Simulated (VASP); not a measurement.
# K3Ba (Pm-3m) in VASP: further runs

The runs below take K3Ba through single point, relaxation of cell and atoms, with PBEsol.

Everything below comes from runs of VASP 6.6.1. Logs are shortened: lines on timing, memory, paths and dates and some standing lists are left out, and cuts for length are marked.

**1. The cell of the first run**

It takes space group Pm-3m (No. 221, cubic). The conventional cell has a = 6.524 Å, b = 6.524 Å, c = 6.524 Å, α = 90.00°, β = 90.00°, γ = 90.00°.

**2. Single point, PBEsol**

Input file INCAR:

```
PREC = Accurate
ENCUT = 520
EDIFF = 1E-7
ISMEAR = -1
SIGMA = 0.02
LREAL = False
LASPH = True
NELM = 100
ALGO = Normal
ISIF = 2
LWAVE = False
LCHARG = False
GGA = PS
NBANDS = 26
```

Input file KPOINTS:

```
Automatic mesh
0
Gamma
  3 3 3
```

Input file POSCAR:

```
K3Ba
1.0
    6.5241836726      0.0000000000      0.0000000000
    0.0000000000      6.5241836726      0.0000000000
    0.0000000000      0.0000000000      6.5241836726
K Ba
3 1
Direct
    0.0000000000      0.5000000000      0.5000000000
    0.5000000000      0.0000000000      0.5000000000
    0.5000000000      0.5000000000      0.0000000000
    0.0000000000      0.0000000000      0.0000000000
```

Potentials or basis: VASP PAW PBE potentials, release 64 (K_sv, Ba_sv).

On the command line:

```
$ cat potpaw_PBE.64/K_sv/POTCAR potpaw_PBE.64/Ba_sv/POTCAR > POTCAR
$ mpirun -np 1 vasp_std > vasp.out
```

OUTCAR:

```text
PREC = Accurate
   ENCUT = 520
   EDIFF = 1E-7
   ISMEAR = -1
   LREAL = False
   LASPH = True
   NELM = 100
   ISIF = 2
   GGA = PS

 ion  position               nearest neighbor table
   1  0.000  0.500  0.500-
   2  0.500  0.000  0.500-
   3  0.500  0.500  0.000-
   4  0.000  0.000  0.000-

  LATTYP: Found a simple cubic cell.
 ALAT       =     6.5241836726

  Lattice vectors:

 A1 = (   6.5241836726,   0.0000000000,   0.0000000000)
 A2 = (   0.0000000000,   6.5241836726,   0.0000000000)
 A3 = (   0.0000000000,   0.0000000000,   6.5241836726)

Analysis of symmetry for initial positions (statically):
=====================================================================
 Subroutine PRICEL returns:
 Original cell was already a primitive cell.

 Routine SETGRP: Setting up the symmetry group for a
 simple cubic supercell.

 Subroutine GETGRP returns: Found 48 space group operations
 (whereof 48 operations were pure point group operations)
 out of a pool of 48 trial point group operations.

The static configuration has the point symmetry O_h .

Analysis of symmetry for dynamics (positions and initial velocities):
=====================================================================
 Subroutine PRICEL returns:
 Original cell was already a primitive cell.

 Routine SETGRP: Setting up the symmetry group for a
 simple cubic supercell.

 Subroutine GETGRP returns: Found 48 space group operations
 (whereof 48 operations were pure point group operations)
 out of a pool of 48 trial point group operations.

The dynamic configuration has the point symmetry O_h .

 Subroutine INISYM returns: Found 48 space group operations
 (whereof 48 operations are pure point group operations),
 and found     1 'primitive' translations

----------------------------------------------------------------------------------------

                                     Primitive cell

  volume of cell :     277.7017

  direct lattice vectors                    reciprocal lattice vectors
     6.524183673  0.000000000  0.000000000     0.153275881  0.000000000  0.000000000
     0.000000000  6.524183673  0.000000000     0.000000000  0.153275881  0.000000000
     0.000000000  0.000000000  6.524183673     0.000000000  0.000000000  0.153275881

  length of vectors
     6.524183673  6.524183673  6.524183673     0.153275881  0.153275881  0.153275881

  position of ions in fractional coordinates (direct lattice)
     0.000000000  0.500000000  0.500000000
     0.500000000  0.000000000  0.500000000
     0.500000000  0.500000000  0.000000000
     0.000000000  0.000000000  0.000000000

  ion indices of the primitive-cell ions
   primitive index   ion index
                 1           1
                 2           2
                 3           3
                 4           4

----------------------------------------------------------------------------------------

 KPOINTS: Automatic mesh

Automatic generation of k-mesh.
 Grid dimensions read from file:
 generate k-points for:    3    3    3

 Generating k-lattice:

  Cartesian coordinates                     Fractional coordinates (reciprocal lattice)
     0.051091960  0.000000000  0.000000000     0.333333333  0.000000000  0.000000000
     0.000000000  0.051091960  0.000000000     0.000000000  0.333333333  0.000000000
     0.000000000  0.000000000  0.051091960     0.000000000  0.000000000  0.333333333

  Length of vectors
     0.051091960  0.051091960  0.051091960

  Shift w.r.t. Gamma in fractional coordinates (k-lattice)
     0.000000000  0.000000000  0.000000000

 Subroutine IBZKPT returns following result:
 ===========================================

 Found      4 irreducible k-points:

 Following reciprocal coordinates:
            Coordinates               Weight
  0.000000  0.000000  0.000000      1.000000
  0.333333  0.000000  0.000000      6.000000
  0.333333  0.333333  0.000000     12.000000
  0.333333  0.333333  0.333333      8.000000
   k-points           NKPTS =      4   k-points in BZ     NKDIM =      4   number of bands    NBANDS=     26
   number of dos      NEDOS =    301   number of ions     NIONS =      4
   total plane-waves  NPLWV = 125000
   dimension x,y,z NGX =    50 NGY =   50 NGZ =   50
   dimension x,y,z NGXF=   100 NGYF=  100 NGZF=  100
   ions per type =               3   1
   NGX,Y,Z   is equivalent  to a cutoff of  12.74, 12.74, 12.74 a.u.
   NGXF,Y,Z  is equivalent  to a cutoff of  25.48, 25.48, 25.48 a.u.
 SYSTEM =  unknown system
   PREC   = accura    normal or accurate (medium, high low for compatibility)
   ISTART =      0    job   : 0-new  1-cont  2-samecut
   ICHARG =      2    charge: 1-file 2-atom 10-const
   ISPIN  =      1    spin polarized calculation?
   LNONCOLLINEAR =      F non collinear calculations
   LSORBIT =      F    spin-orbit coupling
   LASPH  =      T    aspherical Exc in radial PAW
   ENCUT  =  520.0 eV  38.22 Ry    6.18 a.u.  12.13 12.13 12.13*2*pi/ulx,y,z
   NELM   =    100;   NELMIN=  2; NELMDL= -5     # of ELM steps
   EDIFF  = 0.1E-06   stopping-criterion for ELM
   LREAL  =      F    real-space projection
   EDIFFG = 0.1E-05   stopping-criterion for IOM
   NSW    =      0    number of steps for IOM
   IBRION =     -1    ionic relax: 0-MD 1-quasi-New 2-CG
   NFREE  =      0    steps in history (QN), initial steepest desc. (CG)
   ISIF   =      2    stress and relaxation
   ISYM   =      2    0-nonsym 1-usesym 2-fastsym
   POTIM  = 0.5000    time-step for ionic-motion
   TEBEG  =    0.0;   TEEND  =   0.0 temperature during run
   PSTRESS=    0.0 pullay stress
   NELECT =      37.0000    total number of electrons
   NUPDOWN=      -1.0000    fix difference up-down
   EMIN   =  10.00;   EMAX   =-10.00  energy-range for DOS
   EFERMI =   0.00;   METHOD = LEGACY
   ISMEAR =    -1;   SIGMA  =   0.02  broadening in eV -4-tet -1-fermi 0-gaus
   EFERMI_NEDOS =   21; number of points for ismear=-14 and -15
   IALGO  =     38    algorithm
   IMIX   =      4    mixing-type and parameters
     AMIX     =   0.40;   BMIX     =  1.00
     AMIX_MAG =   1.60;   BMIX_MAG =  1.00
  volume/ion in A,a.u.               =      69.43       468.51
  Fermi-wavevector in a.u.,A,eV,Ry     =   0.836147  1.580088  9.512398  0.699142
  Thomas-Fermi vector in A             =   1.949823
   LORBIT       =      0    0 simple, 1 ext, 2 COOP (PROOUT), +10 PAW based schemes
   GGA     = PS    functional components
   LHFCALC =     F    Hartree Fock is set to
   AEXX    =    0.0000 exact exchange contribution
   IVDW    =     0    specifies the selected vdW correction
   LEPSILON=     F    determine dielectric tensor
   LRPA    =     F    only Hartree local field effects (RPA)
 non-spin polarized calculation
  energy-cutoff  :      520.00
  volume of cell :      277.70
 maximum number of plane-waves:      7497
 NGX is ok and might be reduce to    50
   NGX = 25   NGY = 25   NGZ = 25

 number of electron      36.9999998 magnetization

 Free energy of the ion-electron system (eV)
  ---------------------------------------------------
  ext. energy  EPLUGINS =         0.00000000
  ---------------------------------------------------
  free energy    TOTEN  =        -4.95869249 eV

  energy without entropy =       -4.93468259  energy(sigma->0) =       -4.94668754

 E-fermi :   0.1697     XC(G=0):  -6.2142

 val. band max:        0.1684055352   @ k =   0.3333   0.3333   0.3333
 cond. band min:       0.1894509247   @ k =   0.3333   0.3333   0.3333
 fundamental gap:      0.0210453896
 Fermi energy:         0.1696853152

 k-point     1 :       0.0000    0.0000    0.0000
  band No.  band energies     occupation
      1     -31.3658      2.00000
      2     -31.3606      2.00000
      3     -31.3606      2.00000
      4     -29.6105      2.00000
      5     -14.9563      2.00000
      6     -14.9563      2.00000
[... 18 lines left out ...]
     25       1.7578      0.00000
     26       1.7578      0.00000

 k-point     2 :       0.3333    0.0000    0.0000
  band No.  band energies     occupation
      1     -31.3647      2.00000
      2     -31.3617      2.00000
      3     -31.3606      2.00000
      4     -29.6104      2.00000
      5     -14.9444      2.00000
      6     -14.9444      2.00000
[... 18 lines left out ...]
     25       2.0181      0.00000
     26       2.2222      0.00000

 k-point     3 :       0.3333    0.3333    0.0000
  band No.  band energies     occupation
      1     -31.3638      2.00000
      2     -31.3619      2.00000
      3     -31.3613      2.00000
      4     -29.6104      2.00000
      5     -14.9461      2.00000
      6     -14.9341      2.00000
[... 18 lines left out ...]
     25       2.1216      0.00000
     26       2.3549      0.00000

 k-point     4 :       0.3333    0.3333    0.3333
  band No.  band energies     occupation
      1     -31.3632      2.00000
      2     -31.3619      2.00000
      3     -31.3619      2.00000
      4     -29.6104      2.00000
      5     -14.9608      2.00000
      6     -14.9463      2.00000
[... 18 lines left out ...]
     25       2.0342      0.00000
     26       2.0342      0.00000

------------------------ aborting loop because EDIFF is reached ----------------------------------------

  FORCE on cell =-STRESS in cart. coord.  units (eV):
  Direction    XX          YY          ZZ          XY          YZ          ZX
  --------------------------------------------------------------------------------------
  -------------------------------------------------------------------------------------
  Total       -0.0116122     -0.0116122     -0.0116122      0.0000000      0.0000000      0.0000000
  in kB       -0.0669954     -0.0669954     -0.0669954      0.0000000      0.0000000      0.0000000
  external PRESSURE =      -0.0669954 kB  Pullay stress =       0.0000000 kB

 VOLUME and BASIS-vectors are now :
 -----------------------------------------------------------------------------
  energy-cutoff  :      520.00
  volume of cell :      277.70
      direct lattice vectors                 reciprocal lattice vectors
     6.524183673  0.000000000  0.000000000     0.153275881  0.000000000  0.000000000
     0.000000000  6.524183673  0.000000000     0.000000000  0.153275881  0.000000000
     0.000000000  0.000000000  6.524183673     0.000000000  0.000000000  0.153275881

 POSITION                                       TOTAL-FORCE (eV/Angst)
 -----------------------------------------------------------------------------------
      0.00000      3.26209      3.26209         0.000000      0.000000      0.000000
      3.26209      0.00000      3.26209         0.000000      0.000000      0.000000
      3.26209      3.26209      0.00000         0.000000      0.000000      0.000000
      0.00000      0.00000      0.00000         0.000000      0.000000      0.000000
 -----------------------------------------------------------------------------------
    total drift:                                0.000000     -0.000000      0.000000

  FREE ENERGIE OF THE ION-ELECTRON SYSTEM (eV)
  ---------------------------------------------------
  free  energy   TOTEN  =        -4.9586924945 eV

  energy  without entropy=       -4.9346825909  energy(sigma->0) =       -4.94668754
```

Wall time 65 s (1 thread of Intel Xeon 8259CL, shared host); peak memory 0.34 GiB.

Results:

| Quantity | Value |
| --- | --- |
| Free energy | -4.9587 eV |
| Pressure | 0.0 GPa |
| Band gap on the k mesh | zero (an odd number of electrons rules out a gap without spin polarisation) |

Caveat: the PAW data sets were made with another functional, which shifts forces and pressure a little; spin-orbit coupling is left out, which moves the levels of the heavy elements.

**3. Relaxation of cell and atoms, PBEsol**

This run uses another cell than the first one, of 70.67 Å³/atom.

Input file INCAR:

```
SYSTEM = K3Ba
PREC = Accurate
ENCUT = 600
EDIFF = 1E-6
ISMEAR = -1
SIGMA = 0.02
LREAL = .FALSE.
LASPH = .TRUE.
NELM = 80
ALGO = Normal
ISIF = 3
LWAVE = .FALSE.
LCHARG = .FALSE.
GGA = PS
IBRION = 2
NSW = 80
EDIFFG = -0.02
```

Input file KPOINTS:

```
Automatic mesh
0
G
  3 3 3
  0 0 0
```

Input file POSCAR:

```
K3Ba
1.0
    6.5628970000      0.0000000000      0.0000000000
    0.0000000000      6.5628970000      0.0000000000
    0.0000000000      0.0000000000      6.5628970000
K Ba
3 1
Direct
    0.0000000000      0.5000000000      0.5000000000
    0.5000000000      0.0000000000      0.5000000000
    0.5000000000      0.5000000000      0.0000000000
    0.0000000000      0.0000000000      0.0000000000
```

Potentials or basis: VASP PAW PBE potentials, release 64 (K_sv, Ba_sv).

On the command line:

```
$ cat potpaw_PBE.64/K_sv/POTCAR potpaw_PBE.64/Ba_sv/POTCAR > POTCAR
$ mpirun -np 1 vasp_std > vasp.out
```

OUTCAR:

```text
SYSTEM = K3Ba
   PREC = Accurate
   ENCUT = 600
   EDIFF = 1E-6
   ISMEAR = -1
   LREAL = .FALSE.
   LASPH = .TRUE.
   NELM = 80
   ISIF = 3
   GGA = PS
   IBRION = 2
   NSW = 80
   EDIFFG = -0.02

 ion  position               nearest neighbor table
   1  0.000  0.500  0.500-
   2  0.500  0.000  0.500-
   3  0.500  0.500  0.000-
   4  0.000  0.000  0.000-

  LATTYP: Found a simple cubic cell.
 ALAT       =     6.5628970000

  Lattice vectors:

 A1 = (   6.5628970000,   0.0000000000,   0.0000000000)
 A2 = (   0.0000000000,   6.5628970000,   0.0000000000)
 A3 = (   0.0000000000,   0.0000000000,   6.5628970000)

Analysis of symmetry for initial positions (statically):
=====================================================================
 Subroutine PRICEL returns:
 Original cell was already a primitive cell.

 Routine SETGRP: Setting up the symmetry group for a
 simple cubic supercell.

 Subroutine GETGRP returns: Found 48 space group operations
 (whereof 48 operations were pure point group operations)
 out of a pool of 48 trial point group operations.

The static configuration has the point symmetry O_h .

Analysis of symmetry for dynamics (positions and initial velocities):
=====================================================================
 Subroutine PRICEL returns:
 Original cell was already a primitive cell.

 Routine SETGRP: Setting up the symmetry group for a
 simple cubic supercell.

 Subroutine GETGRP returns: Found 48 space group operations
 (whereof 48 operations were pure point group operations)
 out of a pool of 48 trial point group operations.

The dynamic configuration has the point symmetry O_h .

 Subroutine INISYM returns: Found 48 space group operations
 (whereof 48 operations are pure point group operations),
 and found     1 'primitive' translations

[... 84 lines left out ...]
   ISYM   =      2    0-nonsym 1-usesym 2-fastsym
   POTIM  = 0.5000    time-step for ionic-motion
   TEBEG  =    0.0;   TEEND  =   0.0 temperature during run
   PSTRESS=    0.0 pullay stress
   NELECT =      37.0000    total number of electrons
   NUPDOWN=      -1.0000    fix difference up-down
   EMIN   =  10.00;   EMAX   =-10.00  energy-range for DOS
   EFERMI =   0.00;   METHOD = LEGACY
   ISMEAR =    -1;   SIGMA  =   0.02  broadening in eV -4-tet -1-fermi 0-gaus
   EFERMI_NEDOS =   21; number of points for ismear=-14 and -15
   IALGO  =     38    algorithm
   IMIX   =      4    mixing-type and parameters
     AMIX     =   0.40;   BMIX     =  1.00
     AMIX_MAG =   1.60;   BMIX_MAG =  1.00
  volume/ion in A,a.u.               =      70.67       476.90
  Fermi-wavevector in a.u.,A,eV,Ry     =   0.831215  1.570768  9.400506  0.690918
  Thomas-Fermi vector in A             =   1.944064
   LORBIT       =      0    0 simple, 1 ext, 2 COOP (PROOUT), +10 PAW based schemes
   GGA     = PS    functional components
   LHFCALC =     F    Hartree Fock is set to
   AEXX    =    0.0000 exact exchange contribution
   IVDW    =     0    specifies the selected vdW correction
   LEPSILON=     F    determine dielectric tensor
   LRPA    =     F    only Hartree local field effects (RPA)
 conjugate gradient relaxation of ions
 non-spin polarized calculation
  energy-cutoff  :      600.00
  volume of cell :      282.67
 maximum number of plane-waves:      9462
 NGX is ok and might be reduce to    54
   NGX = 27   NGY = 27   NGZ = 27

--------------------------------------- Ionic step        1  -------------------------------------------

 number of electron      37.0000002 magnetization

 Free energy of the ion-electron system (eV)
  ---------------------------------------------------
  ext. energy  EPLUGINS =         0.00000000
  ---------------------------------------------------
  free energy    TOTEN  =        -4.95767273 eV

  energy without entropy =       -4.93332134  energy(sigma->0) =       -4.94549704

------------------------ aborting loop because EDIFF is reached ----------------------------------------

  FORCE on cell =-STRESS in cart. coord.  units (eV):
  Direction    XX          YY          ZZ          XY          YZ          ZX
  --------------------------------------------------------------------------------------
  -------------------------------------------------------------------------------------
  Total       -0.1397991     -0.1397991     -0.1397991      0.0000000      0.0000000      0.0000000
  in kB       -0.7923702     -0.7923702     -0.7923702      0.0000000      0.0000000      0.0000000
  external PRESSURE =      -0.7923702 kB  Pullay stress =       0.0000000 kB
[... 63 lines left out ...]
--------------------------------------- Ionic step        3  -------------------------------------------

 number of electron      37.0000001 magnetization

 Free energy of the ion-electron system (eV)
  ---------------------------------------------------
  ext. energy  EPLUGINS =         0.00000000
  ---------------------------------------------------
  free energy    TOTEN  =        -4.95883746 eV

  energy without entropy =       -4.93479246  energy(sigma->0) =       -4.94681496

 E-fermi :   0.1662     XC(G=0):  -6.2104

 val. band max:        0.1650484296   @ k =   0.3333   0.3333   0.3333
 cond. band min:       0.1854796274   @ k =   0.3333   0.3333   0.3333
 fundamental gap:      0.0204311978
 Fermi energy:         0.1661679452

 k-point     1 :       0.0000    0.0000    0.0000
  band No.  band energies     occupation
      1     -31.3704      2.00000
      2     -31.3653      2.00000
      3     -31.3653      2.00000
      4     -29.6162      2.00000
      5     -14.9610      2.00000
      6     -14.9610      2.00000
[... 120 lines left out ...]
  FREE ENERGIE OF THE ION-ELECTRON SYSTEM (eV)
  ---------------------------------------------------
  free  energy   TOTEN  =        -4.9588374573 eV

  energy  without entropy=       -4.9347924619  energy(sigma->0) =       -4.94681496

 reached required accuracy - stopping structural energy minimisation
```

CONTCAR:

```text
K3Ba
   1.00000000000000
     6.5272502411880353    0.0000000000000000    0.0000000000000000
     0.0000000000000000    6.5272502411880353    0.0000000000000000
    -0.0000000000000000    0.0000000000000000    6.5272502411880353
  K               Ba
     3     1
Direct
     0.0000000000000000    0.5000000000000000    0.5000000000000000
     0.5000000000000000    0.0000000000000000    0.5000000000000000
     0.5000000000000000    0.5000000000000000    0.0000000000000000
     0.0000000000000000    0.0000000000000000    0.0000000000000000

  0.00000000E+00  0.00000000E+00  0.00000000E+00
  0.00000000E+00  0.00000000E+00  0.00000000E+00
  0.00000000E+00  0.00000000E+00  0.00000000E+00
  0.00000000E+00  0.00000000E+00  0.00000000E+00
```

It took 2.3 min on 1 thread of Intel Xeon 8259CL, shared host; peak memory 0.43 GiB.

Results:

* Free energy: -4.9588 eV
* Relaxed volume: 69.52 Å³/atom
* Relaxed cell: a = 6.527 Å, b = 6.527 Å, c = 6.527 Å, α = 90.00°, β = 90.00°, γ = 90.00°
* Space group after relaxing (to 0.1 Å): Pm-3m (No. 221)
* Energy gained by relaxing: 0.3 meV/atom
* Ionic steps: 3
* Pressure after relaxing: 0.0 GPa
* Band gap on the k mesh: zero (an odd number of electrons rules out a gap without spin polarisation)

The path:
| step | energy change (eV) | largest force (eV/Å) | pressure (GPa) | volume (Å³) |
| --- | --- | --- | --- | --- |
| 1 | 0.0000 | 0.0000 | -0.08 | 282.67 |
| 2 | -0.0006 | 0.0000 | -0.05 | 281.25 |
| 3 | -0.0012 | 0.0000 | 0.00 | 278.09 |

Final structure:
```
CELL_PARAMETERS angstrom
6.52725 0.00000 0.00000
0.00000 6.52725 0.00000
0.00000 0.00000 6.52725
ATOMIC_POSITIONS crystal
K 0.00000 0.50000 0.50000
K 0.50000 0.00000 0.50000
K 0.50000 0.50000 0.00000
Ba 0.00000 0.00000 0.00000
```

Caveat: the PAW data sets were made with another functional, which shifts forces and pressure a little; spin-orbit coupling is left out, which moves the levels of the heavy elements.
